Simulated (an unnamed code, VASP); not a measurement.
# Cross-check of TaC between VASP and the unnamed code

One calculation is typed for both programs; each brings its own data sets. How far apart do they land? The cell is taken from a series of runs on this material, whose earlier steps may have relaxed, scaled, displaced or heated it; both programs get it as it stands.

Method: plane waves, with VASP 6.6.1 beside it; LDA, in the unnamed code.

### 1. Starting point

Symmetry: Fm-3m, No. 225, cubic system. The conventional cell has a = 4.411 Å, b = 4.411 Å, c = 4.411 Å, α = 90.00°, β = 90.00°, γ = 90.00°. Ta has 6 C at 2.21 Å nearest. Nearest to C lie 6 Ta at 2.21 Å. Farther neighbours are not listed.

### 2. The unnamed code: relaxation of cell and atoms, LDA

The unnamed code runs on its default PAW (the set named soft_2) files.

The relaxed volume is the usual yardstick between codes: in a stiff, nearly cubic crystal its relative difference is about their pressure difference at one cell divided by the bulk modulus.

input.yaml

```yaml
crystal:
  lattice:
    - [0.0, 2.2055232861, 2.2055232861]
    - [2.2055232861, 0.0, 2.2055232861]
    - [2.2055232861, 2.2055232861, 0.0]
  atoms:
    - { symbol: Ta, position: [0.0, 0.0, 0.0] }
    - { symbol: C, position: [0.5, 0.5, 0.5] }
kpoints:
  mp_grid: { grid: [8, 8, 8] }
hamiltonian:
  xc: lda
scf:
  occupations: { method: fermi_dirac, width: 0.15 }
output:
  forces: true
  stress: true
  eigenvalues: true
basis:
  ecutwfc: 260.0
relax:
  adjacent_minimum: "off"
  f_tol: 0.001
  max_steps: 60
  cell: { stress_tol: 0.01 }
```

Started as:

```bash
dft run input.yaml --threads 8 --pin off --max-ram 14336MiB --backend cpu --events-out ev --progress --plain --runs-dir out
```

Numbers of over 12 decimals in the logs are rounded to 6 here.

Output:

```text
Warning: basis.ecutwfc = 260 eV is below the records' recommended 420 eV, and the density's cutoff is lower with it unless basis.ecutrho_ratio is high enough to keep the records' density cutoff: compare with a run at a higher cutoff
Engine: dft, x86_64-unknown-linux-gnu
Pseudopotentials: kind: paw
Pseudopotential: Ta, paw, valence charge 13, recommended cutoff 420 eV (normal), Ta.paw
Pseudopotential: C, paw, valence charge 4, recommended cutoff 420 eV (normal), C.paw
Functional definition: SPW92
  exchange = slater_x
  correlation = pw_c
Crystal: 2 atoms, lattice volume = 21.457 Å³
Basis set: ecut = 260 eV, 181 PW (Γ)
Bands: 13, of which v1, the nominal top of the filled ones, is band 9 counted from 1 (8 counted from 0)
Symmetry: 48 space group operations
Space group: Fm-3m (ITA 225), of the structure as read, at distance tolerance 2.8e-5 Å
k-points: 29 of 512
Non-local potential: Ta, projectors of the file, l = 0: 3, l = 1: 2, l = 2: 2, l = 3: 1
Non-local potential: C, projectors of the file, l = 0: 2, l = 1: 2, l = 2: 1
PAW form: soft (Blöchl's): semilocal exchange-correlation on the pseudo side does not see the compensation charge
PAW frozen core: Ta, regenerated for the run's functional, and the local potential with it (the file was generated under x = pbe(κ = 0.804, μ = 0.219515), c = pbe(β = 0.066725))
PAW frozen core: C, regenerated for the run's functional, and the local potential with it (the file was generated under x = pbe(κ = 0.804, μ = 0.219515), c = pbe(β = 0.066725))
PAW one-centre angular grid: Ta, 590 points (default); XC on 64 Gauss nodes
PAW one-centre angular grid: C, 110 points (default); XC on 64 Gauss nodes
Initial density: superposition of atomic densities (neutral atoms: chi_scale 0, normalization atom), corrected by the library's trained network
Initial wavefunctions: pseudopotential atomic-orbital guess
Functional: x = slater, c = lda
SCF iter   1: F=—  HF=-9926.503041 eV  |F-HF|=—  |Δ(HF+E_count)|=         —  Δρ=1.91e-2  dr2=6.50e-2  ethr=1.77e-3  ⟨swp⟩=4.9  Hψ=4111  notcnv=0  defer=7
automatic band count: the SCF goes on with 17 bands, as 13 were too few: the levels above may hold too much charge
preconditioner: auto → none  [insulator: Δε(μ)=0.423 eV  Ē_g=14.958 eV  σ=0.150 eV  W_gap=0.60  n_scr=8 (ndim 8)  ℏωp=24.0 eV  f_vac=0.000  D(μ)=0.61/eV (n_scr^D=0)  ε∞_Penn≈3.6]
SCF iter   2: F=—  HF=-9926.490898 eV  |F-HF|=—  |Δ(HF+E_count)|=   1.21e-2  Δρ=9.49e-3  dr2=1.66e-2  ethr=3.82e-4  ⟨swp⟩=1.0  Hψ=725  notcnv=0  defer=10
SCF iter   3: F=—  HF=-9926.487156 eV  |F-HF|=—  |Δ(HF+E_count)|=   3.74e-3  Δρ=5.90e-4  dr2=4.87e-5  ethr=9.77e-5  ⟨swp⟩=1.7  Hψ=518  notcnv=0  defer=10
SCF iter   4: F=—  HF=-9926.487129 eV  |F-HF|=—  |Δ(HF+E_count)|=   2.69e-5  Δρ=1.05e-4  dr2=2.06e-6  ethr=2.87e-7  ⟨swp⟩=1.8  Hψ=546  notcnv=0  defer=10
iter 5 did not close the SCF: its close was put off for the readings that it lacked (scf_convergence_deferred on its scf_iter line)
SCF iter   5: F=-9926.487129 eV  HF=-9926.487129 eV  |F-HF|=4.30e-9  |Δ(HF+E_count)|=   3.18e-7  Δρ=1.63e-5  dr2=1.08e-8  ethr=1.21e-8  ⟨swp⟩=2.0  Hψ=583  notcnv=0  defer=10
SCF iter   6: F=-9926.487129 eV  HF=-9926.487129 eV  |F-HF|=2.11e-10  |Δ(HF+E_count)|=   4.87e-9  Δρ=1.06e-6  dr2=2.65e-10  ethr=6.36e-11  ⟨swp⟩=5.4  Hψ=1742  notcnv=0
SCF 1 converged in 6 iterations: F = -9926.487129 eV  dr2 = 2.65e-10
  greatest PAW one-centre occupation: 0.999 electrons in one spin orbital (limit 2), on the Ta atom at site 0 (counted from 0), in its partial waves of l = 0
relax step   1: F+E_penalty+E_count = -9926.48712897 eV  Δ(F+E_penalty+E_count) = +0.000e0 eV  max|allowed force component| = 4.396e-30 eV/Å  Δτ_max = 0.0000 Å  P = +0.138 GPa  Ω = 21.457 Å³  (6 SCF iters, dr2 threshold 1.00e-7 eV, accepted)
[...]
relax step   4: F+E_penalty+E_count = -9926.48640567 eV  Δ(F+E_penalty+E_count) = -1.819e-12 eV  max|allowed force component| = 2.301e-30 eV/Å  Δτ_max = 0.0000 Å  P = +0.026 GPa  Ω = 21.464 Å³  stress off target by 2.59e-2 GPa  SCF on the basis re-selected at this cell (its energy is not comparable with the rows above)  (13 SCF iters)
[...]
relax step   5: F+E_penalty+E_count = -9926.48626950 eV  Δ(F+E_penalty+E_count) = +1.362e-4 eV  max|allowed force component| = 1.853e-30 eV/Å  Δτ_max = 0.0000 Å  P = +0.002 GPa  Ω = 21.465 Å³  energy of the carried Pulay correction = -1.363e-4 eV  (7 SCF iters, dr2 threshold 1.68e-9 eV, accepted)
[...]
relax step   6: F+E_penalty+E_count = -9926.48626950 eV  Δ(F+E_penalty+E_count) = +3.638e-12 eV  max|allowed force component| = 2.301e-30 eV/Å  Δτ_max = 0.0000 Å  P = +0.005 GPa  Ω = 21.465 Å³  stress off target by 4.87e-3 GPa  SCF on the basis re-selected at this cell (its energy is not comparable with the rows above)  (9 SCF iters)
basis re-selected at this cell: Δ(F+E_penalty+E_count) = +3.638e-12 eV, ΔP = +0.002 GPa vs the last step (what re-selecting the basis moved, of the pressure what is left beyond the Pulay correction that the steps carried, after the strain that the cell walked since its last selection, with what the two solves' SCF thresholds leave and, on support functions, any second-order correction that the steps lacked; it is no  [...]
SCF converged after 9 iterations
Free energy (F): -9926.486270 eV
Harris-Foulkes:  -9926.486270 eV  (|F-HF|=0.00e0)
Internal energy: -9926.439937 eV  (E = F + TS)
E sigma→0 (E₀):  -9926.463103 eV
Entropy (-TS):   -0.046332 eV (-23.166 meV/atom)
Fermi energy:    20.373189 eV
--- Per-component energies (eV) ---
  E_band       = -58.946599
  E_kinetic    = 459.757362
  E_local      = -539.548089  (includes V_loc(G=0)·N_el)
  E_nonlocal   = 46.395624
  E_hartree    = 183.398886
  E_xc         = -267.166853
  E_vxc        = -266.799777  (∫ρ·V_xc dr)
  E_paw        = -8240.358287  (= ΣΔE_a)
  E_vpaw       = -125.550670  (= ΣTr[D̂ρ^β])
  E_aug_tail   = 0.001177  (compensation charges beyond the density's cutoff)
  E_ewald      = -1569.241493
  E_core_change = 0.321735  (= ΣΔE_core)
  E_smearing   = -0.046332  (= −TS)
  E_closure    = 0.000000  (closes the sum)
  Σ components = -9926.486270   (vs F -9926.486270, Δ=0.00e0)
--- Forces (eV/Å), atoms counted from 1 ---
  atom   1  Ta    -0.00000000     0.00000000    -0.00000000
  atom   2  C      0.00000000     0.00000000    -0.00000000
  max |Σ_I F_I| component: 1.84e-30 eV/Å
--- Stress (GPa, compression-positive) ---
        0.004871      -0.000000      -0.000000
       -0.000000       0.004871      -0.000000
       -0.000000       0.000000       0.004871
  P = ⅓ Tr σ = 0.0049 GPa (0.049 kbar)
--- Band table (eV; the first three rows and the last of 29) ---
  k-point 0: bands = [... 5 lower, 18.9088, 18.9088, 18.9088, 19.9641, 19.9641, 19.9641, 20.9907, 20.9907, ... 4 higher]
  k-point 1: bands = [... 5 lower, 17.3020, 17.8369, 17.8369, 19.6138, 19.6138, 20.6689, 23.2971, 23.2971, ... 4 higher]
  k-point 2: bands = [... 5 lower, 15.0253, 16.1388, 16.1388, 20.7399, 20.7399, 21.3981, 26.3397, 26.3397, ... 4 higher]
  k-point 28: bands = [... 5 lower, 14.9392, 15.3022, 15.3022, 21.9975, 21.9975, 24.5711, 25.4938, 27.0463, ... 4 higher]
--- Relaxed structure (4 steps of the walk, 4 accepted, 2 SCFs on fresh bases) ---
  F+E_penalty+E_count = -9926.48626950 eV   max|allowed force component| = 2.301e-30 eV/Å   (the final SCF, on the basis selected at the relaxed cell)
  cell:  # Å, volume = 21.4648 Å³
    - [0, 2.205797, 2.205797]
    - [2.205797, 0, 2.205797]
    - [2.205797, 2.205797, 0]
  atoms:
    - { symbol: Ta, position: [0, 0, 0] }
    - { symbol: C, position: [0.5, 0.5, 0.5] }
```

Run time: 0.78 s. Hardware: 8 threads of AMD EPYC 9R45 (Zen 5), shared host; peak memory 0.36 GiB.

The column dr2 measures how far the density is from self-consistency, as an energy; F and HF (Harris–Foulkes) agree once it is small.

### 3. VASP: relaxation of cell and atoms, LDA

The same cell, functional (in two slightly different forms), mesh and smearing now go to VASP, with its own data sets.

Lines of VASP's logs that name or quote its potential files are left out.

INCAR

```
SYSTEM = TaC
PREC = Accurate
ENCUT = 600
EDIFF = 1E-07
NELM = 120
ISMEAR = -1
SIGMA = 0.15
LREAL = .FALSE.
ALGO = Normal
GGA = CA
NBANDS = 13
LASPH = .TRUE.
LORBIT = 11
LWAVE = .FALSE.
LCHARG = .FALSE.
ISIF = 3
IBRION = 2
NSW = 80
EDIFFG = -0.005
GGA_COMPAT = .FALSE.
NELMIN = 4
```

POSCAR

```
TaC
1.0
    0.0000000000      2.2055230000      2.2055230000
    2.2055230000      0.0000000000      2.2055230000
    2.2055230000      2.2055230000      0.0000000000
Ta C
1 1
Direct
    0.0000000000      0.0000000000      0.0000000000
    0.5000000000      0.5000000000      0.5000000000
```

KPOINTS

```
Automatic mesh
0
Gamma
8 8 8
0 0 0
```

PAW data sets: Ta_pv and C (LDA family, release 64).

Started as:

```bash
mpirun -np 1 vasp_std
```

Output:

```text
[banner, memory and clock lines left out]
running    1 mpi-ranks, on    1 nodes
 distrk:  each k-point on    1 cores,    1 groups
 distr:  one band on    1 cores,    1 groups

 POSCAR found type information on POSCAR TaC
 POSCAR found :  2 types and       2 ions
 LDA part: xc-table for (Slater(with rela. corr.)+CA(PZ))
 , standard interpolation
 POSCAR, INCAR and KPOINTS ok, starting setup
 FFT: planning ... GRIDC
 FFT: planning ... GRID_SOFT
 FFT: planning ... GRID
 WAVECAR not read
 entering main loop
       N       E                     dE             d eps       ncg     rms          rms(c)
DAV:   1     0.861100790017E+02    0.86110E+02   -0.86566E+03   754   0.126E+03
DAV:   2    -0.244266727831E+02   -0.11054E+03   -0.10516E+03   914   0.315E+02
DAV:   3    -0.277591081560E+02   -0.33324E+01   -0.32151E+01   932   0.476E+01
DAV:   4    -0.277915631944E+02   -0.32455E-01   -0.32074E-01   839   0.452E+00
DAV:   5    -0.277917738736E+02   -0.21068E-03   -0.21065E-03   909   0.353E-01    0.258E+01
DAV:   6    -0.243974026938E+02    0.33944E+01   -0.94131E+00   849   0.271E+01    0.953E+00
DAV:   7    -0.243474352416E+02    0.49967E-01   -0.40870E-01   869   0.522E+00    0.615E+00
DAV:   8    -0.243149623969E+02    0.32473E-01   -0.10327E-01   874   0.231E+00    0.107E+00
DAV:   9    -0.243101979155E+02    0.47645E-02   -0.12295E-02   854   0.684E-01    0.113E-01
DAV:  10    -0.243101554559E+02    0.42460E-04   -0.63367E-04   934   0.306E-01    0.395E-02
DAV:  11    -0.243101145927E+02    0.40863E-04   -0.76821E-05   895   0.778E-02    0.740E-03
DAV:  12    -0.243101151370E+02   -0.54435E-06   -0.85263E-06   899   0.253E-02    0.442E-03
DAV:  13    -0.243101150019E+02    0.13512E-06   -0.11981E-07   741   0.337E-03    0.362E-03
DAV:  14    -0.243101149484E+02    0.53547E-07   -0.16781E-07   625   0.285E-03
   1 F= -.24310115E+02 E0= -.24286999E+02  d E =-.243101E+02
 curvature:   0.00 expect dE= 0.000E+00 dE for cont linesearch  0.000E+00
 trial: gam= 0.00000 g(F)=  0.157E-60 g(S)=  0.906E-02 ort = 0.000E+00 (trialstep = 0.100E+01)
 search vector abs. value=  0.906E-02
 bond charge predicted
       N       E                     dE             d eps       ncg     rms          rms(c)
DAV:   1    -0.243436286220E+02   -0.33514E-01   -0.13113E+00   754   0.146E+01    0.230E+00
DAV:   2    -0.243117973977E+02    0.31831E-01   -0.43355E-02   884   0.252E+00    0.789E-01
DAV:   3    -0.243040893855E+02    0.77080E-02   -0.13566E-02   864   0.111E+00    0.161E-01
DAV:   4    -0.243035019304E+02    0.58746E-03   -0.15558E-03   909   0.460E-01    0.114E-01
DAV:   5    -0.243035289505E+02   -0.27020E-04   -0.10424E-04  1003   0.926E-02    0.155E-02
DAV:   6    -0.243035273798E+02    0.15708E-05   -0.62052E-06   864   0.194E-02    0.834E-03
DAV:   7    -0.243035275803E+02   -0.20050E-06   -0.31438E-07   959   0.506E-03    0.781E-04
DAV:   8    -0.243035275734E+02    0.68896E-08   -0.12073E-08   407   0.825E-04
   2 F= -.24303528E+02 E0= -.24279752E+02  d E =0.658737E-02
 trial-energy change:    0.006587  1 .order    0.006476   -0.009063    0.022014
 step:   0.2872(harm=  0.2916)  dis= 0.00000  next Energy=   -24.311414 (dE=-0.130E-02)
 bond charge predicted
       N       E                     dE             d eps       ncg     rms          rms(c)
DAV:   1    -0.243316432072E+02   -0.28116E-01   -0.65500E-01   764   0.102E+01    0.164E+00
DAV:   2    -0.243156613018E+02    0.15982E-01   -0.21299E-02   894   0.179E+00    0.568E-01
DAV:   3    -0.243116346317E+02    0.40267E-02   -0.70591E-03   854   0.839E-01    0.979E-02
DAV:   4    -0.243113903965E+02    0.24424E-03   -0.64860E-04   929   0.295E-01    0.849E-02
DAV:   5    -0.243114023626E+02   -0.11966E-04   -0.45902E-05   990   0.612E-02    0.989E-03
DAV:   6    -0.243114020785E+02    0.28412E-06   -0.22434E-06   864   0.129E-02    0.552E-03
DAV:   7    -0.243114021518E+02   -0.73296E-07   -0.73819E-08   670   0.275E-03
   3 F= -.24311402E+02 E0= -.24288099E+02  d E =-.128720E-02
 curvature:  -0.15 expect dE=-0.480E-07 dE for cont linesearch -0.480E-07
 trial: gam= 0.00000 g(F)=  0.551E-61 g(S)=  0.329E-06 ort =-0.546E-04 (trialstep = 0.857E+00)
 search vector abs. value=  0.329E-06
 reached required accuracy - stopping structural energy minimisation
```

Hardware: 1 MPI rank of Intel Xeon Platinum 8375C at 2.90GHz (Ice Lake), shared host.

OUTCAR, selected parts (step 3):

```text
ion  position               nearest neighbor table
   1  0.000  0.000  0.000-   2 2.21   2 2.21   2 2.21   2 2.21   2 2.21   2 2.21
   2  0.500  0.500  0.500-   1 2.21   1 2.21   1 2.21   1 2.21   1 2.21   1 2.21

  LATTYP: Found a face centered cubic cell.
 ALAT       =     4.4110460000

 Subroutine GETGRP returns: Found 48 space group operations
 (whereof 48 operations were pure point group operations)

The static configuration has the point symmetry O_h .

 Found     29 irreducible k-points:

   k-points           NKPTS =     29   k-points in BZ     NKDIM =     29   number of bands    NBANDS=     13

   dimension x,y,z NGX =    28 NGY =   28 NGZ =   28
   dimension x,y,z NGXF=    56 NGYF=   56 NGZF=   56

   ENCUT  =  600.0 eV  44.10 Ry    6.64 a.u.   6.23  6.23  6.23*2*pi/ulx,y,z

   NELECT =      15.0000    total number of electrons

 k-points in reciprocal lattice and weights: Automatic mesh
   0.00000000  0.00000000  0.00000000       0.002
   0.12500000  0.00000000  0.00000000       0.016
   0.25000000  0.00000000  0.00000000       0.016
   0.37500000  0.00000000  0.00000000       0.016
   0.50000000  0.00000000  0.00000000       0.008
   0.12500000  0.12500000  0.00000000       0.012
   0.25000000  0.12500000  0.00000000       0.047
   0.37500000  0.12500000  0.00000000       0.047
   0.50000000  0.12500000  0.00000000       0.047
[...]
-0.37500000  0.50000000  0.12500000       0.023
  -0.25000000  0.50000000  0.25000000       0.012

 average (electrostatic) potential at core
       1 -35.3199       2 -50.6676

 E-fermi :   8.5792

 k-point     1 :       0.0000    0.0000    0.0000
  band No.  band energies     occupation
    ...
      6       7.1242      1.99988
      7       7.1242      1.99988
      8       8.0936      1.92442
      9       8.0936      1.92442
     10       8.0936      1.92442
     11       9.1843      0.03478
     12       9.1843      0.03478
     13      15.5594      0.00000

 k-point     2 :       0.1250    0.0000    0.0000
  band No.  band energies     occupation
    ...
      5       5.5281      2.00000
      6       6.0292      2.00000
      7       6.0292      2.00000
      8       7.8152      1.98780
      9       7.8152      1.98780
     10       8.8706      0.25074
     11      11.4492      0.00000
     12      11.4492      0.00000
     13      16.3016      0.00000

 k-point     3 :       0.2500    0.0000    0.0000
  band No.  band energies     occupation
    ...
      3     -26.2979      2.00000
      4      -4.5681      2.00000
      5       3.2859      2.00000
      6       4.3600      2.00000
      7       4.3600      2.00000
      8       8.9406      0.16495
      9       8.9406      0.16495
     10       9.6222      0.00191
     11      14.4675      0.00000
     12      14.4675      0.00000
    ...

  Total       -0.0021330     -0.0021330     -0.0021330     -0.0000000      0.0000000      0.0000000
  in kB       -0.1581079     -0.1581079     -0.1581079     -0.0000000      0.0000000      0.0000000
  external PRESSURE =      -0.1581079 kB  Pullay stress =       0.0000000 kB

  energy-cutoff  :      600.00
  volume of cell :       21.61
      direct lattice vectors                 reciprocal lattice vectors
     0.000000000  2.210930290  2.210930290    -0.226149147  0.226149147  0.226149147
     2.210930290  0.000000000  2.210930290     0.226149147 -0.226149147  0.226149147
     2.210930290  2.210930290  0.000000000     0.226149147  0.226149147 -0.226149147

 POSITION                                       TOTAL-FORCE (eV/Angst)
 -----------------------------------------------------------------------------------
      0.00000      0.00000      0.00000         0.000000     -0.000000      0.000000
      2.21093      2.21093      2.21093        -0.000000      0.000000     -0.000000
 -----------------------------------------------------------------------------------
    total drift:                                0.000000      0.000000      0.000000

  FREE ENERGIE OF THE ION-ELECTRON SYSTEM (eV)
  ---------------------------------------------------
  free  energy   TOTEN  =       -24.3114021518 eV

  energy  without entropy=      -24.2647966200  energy(sigma->0) =      -24.28809939

 reached required accuracy - stopping structural energy minimisation

 total charge
# of ion       s       p       d       tot
------------------------------------------
    1        0.308   6.286   2.450   9.044
    2        0.858   1.601   0.000   2.460
--------------------------------------------------
tot          1.166   7.887   2.450  11.503

[... 3 further parts left out ...]
```

CONTCAR:

```
TaC
   1.00000000000000
     0.0000000000000000    2.2109302902869850    2.2109302902869850
     2.2109302902869850    0.0000000000000000    2.2109302902869850
     2.2109302902869850    2.2109302902869850    0.0000000000000000
  Ta              C
     1     1
Direct
     0.0000000000000000    0.0000000000000000    0.0000000000000000
     0.5000000000000000    0.5000000000000000    0.5000000000000000
```

### 4. Side by side

Known differences besides the potentials themselves: the two LDA forms differ slightly; the data sets hold 17 valence electrons in the unnamed code (on its default PAW (the set named soft_2) files) and 15 in VASP; the cutoff is 260 eV in the unnamed code and 600 eV in VASP; VASP's log shows a relativistic correction to its local exchange, the unnamed code's none; the unnamed code adds a Pulay correction to the stress that steers its cell, VASP none; the unnamed code's log warns that its cutoff lies below the recommended one. Total energies have different zeros and are not compared.

Both answers:

| quantity | unnamed code | VASP | difference |
| --- | --- | --- | --- |
| volume (Å³) | 21.46 | 21.61 | -0.69 % |
| edge a after relaxation, in the typed setting (Å) | 3.119 | 3.127 | -0.23 % |

[end of part 1 of 2]

[Lines on the potential files, build, host, timing and source positions are cut from VASP's logs without a mark.]

[Logs are printed without paths, hosts, clocks, repeated set-up lines and the standing remarks that a program may print on its own settings, such as how far it seeks lower states.]

[Hosts, paths, dates, database ids (printed as entryN), source tags and the programs' standing remarks are cut or masked in the printed files.]

[VASP runs that did not converge can be left out without a line of their own.]
